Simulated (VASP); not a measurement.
# MoPt (Pmma) in VASP: a series of runs, part 2 of 2

VASP 6.6.1. Earlier steps stand in the parts before.

## (3) Single point, LDA

Input file INCAR:

```
SYSTEM = MoPt
PREC     = Accurate       ! precision mode
ENCUT    = 520            ! plane-wave cutoff, eV
EDIFF    = 1E-6           ! SCF threshold, eV
ISMEAR   = -1             ! smearing method
SIGMA    = 0.05           ! smearing width, eV
LREAL    = .FALSE.        ! projectors in reciprocal space
LASPH    = .TRUE.         ! aspherical terms in the spheres
NELM     = 60             ! most SCF steps
ALGO     = Fast           ! electronic algorithm
ISIF     = 2              ! what is computed and relaxed
LWAVE    = .FALSE.        ! write WAVECAR
LCHARG   = .TRUE.         ! write CHGCAR
LELF     = .TRUE.         ! ELF
LVHAR    = .TRUE.       
NBANDS   = 32             ! bands
```

Input file KPOINTS:

```
Automatic mesh
0
G
  6 10 6
  0 0 0
```

Input file POSCAR:

```
MoPt
1.0
    4.4766149300      0.0000000000      0.0000000000
    0.0000000000      2.7337349800      0.0000000000
    0.0000000000      0.0000000000      4.9584025000
Pt Mo
2 2
Direct
    0.7500000000      0.5000000000      0.3372710500
    0.2500000000      0.5000000000      0.6627289500
    0.7500000000      0.0000000000      0.8382496300
    0.2500000000      0.0000000000      0.1617503700
```

Potentials or basis: VASP PAW LDA potentials, release 64 (Pt, Mo_sv).

The run is started by

```sh
> cat potpaw_LDA.64/Pt/POTCAR potpaw_LDA.64/Mo_sv/POTCAR > POTCAR
> mpirun -np 1 vasp_std > vasp.out
```

OUTCAR:

```text
SYSTEM = MoPt
   PREC = Accurate
   ENCUT = 520
   EDIFF = 1E-6
   ISMEAR = -1
   LREAL = .FALSE.
   LASPH = .TRUE.
   NELM = 60
   ISIF = 2

 ion  position               nearest neighbor table
   1  0.750  0.500  0.337-   2 2.76   2 2.76   4 2.76   4 2.76   4 2.76   4 2.76   3 2.83   3 2.83
                             3 2.84   3 2.84
   2  0.250  0.500  0.663-   1 2.76   1 2.76   3 2.76   3 2.76   3 2.76   3 2.76   4 2.83   4 2.83
                             4 2.84   4 2.84
   3  0.750  0.000  0.838-   4 2.75   4 2.75   2 2.76   2 2.76   2 2.76   2 2.76   1 2.83   1 2.83
                             1 2.84   1 2.84
   4  0.250  0.000  0.162-   3 2.75   3 2.75   1 2.76   1 2.76   1 2.76   1 2.76   2 2.83   2 2.83
                             2 2.84   2 2.84

  LATTYP: Found a simple orthorhombic cell.
 ALAT       =     2.7337349800
 B/A-ratio  =     1.6375453227
 C/A-ratio  =     1.8137831707

  Lattice vectors:

 A1 = (   0.0000000000,  -2.7337349800,   0.0000000000)
 A2 = (   4.4766149300,   0.0000000000,   0.0000000000)
 A3 = (   0.0000000000,   0.0000000000,   4.9584025000)

Analysis of symmetry for initial positions (statically):
=====================================================================
 Subroutine PRICEL returns:
 Original cell was already a primitive cell.
[... 173 lines left out ...]
  free energy    TOTEN  =       -40.68505908 eV

  energy without entropy =      -40.65803058  energy(sigma->0) =      -40.67154483

 E-fermi :  12.2909     XC(G=0): -13.7193

 val. band max:       12.2820399865   @ k =   0.1667   0.3000   0.5000
 cond. band min:      12.2929007044   @ k =   0.1667   0.5000   0.1667
 fundamental gap:      0.0108607179
 Fermi energy:        12.2908700318

 k-point     1 :       0.0000    0.0000    0.0000
  band No.  band energies     occupation
      1     -48.6172      2.00000
      2     -48.5111      2.00000
      3     -23.1000      2.00000
      4     -22.9968      2.00000
      5     -22.7530      2.00000
      6     -22.5393      2.00000
[... 829 lines left out ...]
     31      17.9954      0.00000
     32      17.9954      0.00000

 [... further k-points ...]
[... 5 lines left out ...]
  --------------------------------------------------------------------------------------
  -------------------------------------------------------------------------------------
  Total       -3.5922797     -3.7421159     -3.7510125      0.0000000      0.0000000     -0.0000000
  in kB      -94.8490084    -98.8052208    -99.0401212      0.0000000      0.0000000     -0.0000000
  external PRESSURE =     -97.5647835 kB  Pullay stress =       0.0000000 kB

 VOLUME and BASIS-vectors are now :
 -----------------------------------------------------------------------------
  energy-cutoff  :      520.00
  volume of cell :       60.68
      direct lattice vectors                 reciprocal lattice vectors
     4.476614930  0.000000000  0.000000000     0.223383073  0.000000000  0.000000000
     0.000000000  2.733734980  0.000000000     0.000000000  0.365799906  0.000000000
     0.000000000  0.000000000  4.958402500     0.000000000  0.000000000  0.201677859

 POSITION                                       TOTAL-FORCE (eV/Angst)
 -----------------------------------------------------------------------------------
      3.35746      1.36687      1.67233        -0.000000      0.000000     -0.117837
      1.11915      1.36687      3.28608         0.000000     -0.000000      0.117837
      3.35746      0.00000      4.15638         0.000000      0.000000     -0.180735
      1.11915      0.00000      0.80202        -0.000000      0.000000      0.180735
 -----------------------------------------------------------------------------------
    total drift:                                0.000000     -0.000000     -0.000000

  FREE ENERGIE OF THE ION-ELECTRON SYSTEM (eV)
  ---------------------------------------------------
  free  energy   TOTEN  =       -40.6850590755 eV

  energy  without entropy=      -40.6580305757  energy(sigma->0) =      -40.67154483
```

OSZICAR:

```text
N       E                     dE             d eps       ncg     rms          rms(c)
DAV:   1     0.472568728466E+03    0.47257E+03   -0.27564E+04  6176   0.153E+03
DAV:   2    -0.301518927912E+02   -0.50272E+03   -0.48139E+03  7008   0.447E+02
DAV:   3    -0.435901776056E+02   -0.13438E+02   -0.13148E+02  6856   0.758E+01
DAV:   4    -0.437041985818E+02   -0.11402E+00   -0.11392E+00  6576   0.670E+00
DAV:   5    -0.437054456997E+02   -0.12471E-02   -0.12470E-02  6968   0.714E-01    0.265E+01
RMM:   6    -0.413586870838E+02    0.23468E+01   -0.68897E+00  6147   0.146E+01    0.111E+01
RMM:   7    -0.412124185684E+02    0.14627E+00   -0.27702E+00  6183   0.861E+00    0.524E+00
RMM:   8    -0.406982889313E+02    0.51413E+00   -0.85441E-01  6195   0.493E+00    0.183E+00
RMM:   9    -0.406843701161E+02    0.13919E-01   -0.63673E-02  6902   0.134E+00    0.243E-01
RMM:  10    -0.406849384712E+02   -0.56836E-03   -0.10392E-02  6954   0.494E-01    0.136E-01
RMM:  11    -0.406850297723E+02   -0.91301E-04   -0.17816E-03  7140   0.191E-01    0.628E-02
RMM:  12    -0.406850556454E+02   -0.25873E-04   -0.34889E-04  7122   0.826E-02    0.234E-02
RMM:  13    -0.406850597704E+02   -0.41250E-05   -0.94403E-05  6683   0.475E-02    0.199E-02
RMM:  14    -0.406850589836E+02    0.78672E-06   -0.16043E-05  6229   0.224E-02    0.569E-03
RMM:  15    -0.406850590755E+02   -0.91840E-07   -0.41494E-06  4546   0.971E-03
   1 F= -.40685059E+02 E0= -.40671545E+02  d E =-.270285E-01
```

It took 3.9 min on 1 thread of Intel Xeon 6975P-C, shared host; peak memory 0.27 GiB.

Results:

| Property | Result |
| --- | --- |
| Free energy | -40.6851 eV |
| Pressure | -9.8 GPa |
| Largest force | 0.181 eV/Å |
| Band gap on the k mesh | zero (bands 24 and 25 overlap by 2.42 eV) |

Forces in eV/Å, atoms in the order of the input:
```
Pt   0.000  0.000 -0.118
Pt   0.000  0.000  0.118
Mo   0.000  0.000 -0.181
Mo   0.000  0.000  0.181
```

Caveat: spin-orbit coupling is left out, which moves the levels of the heavy elements.
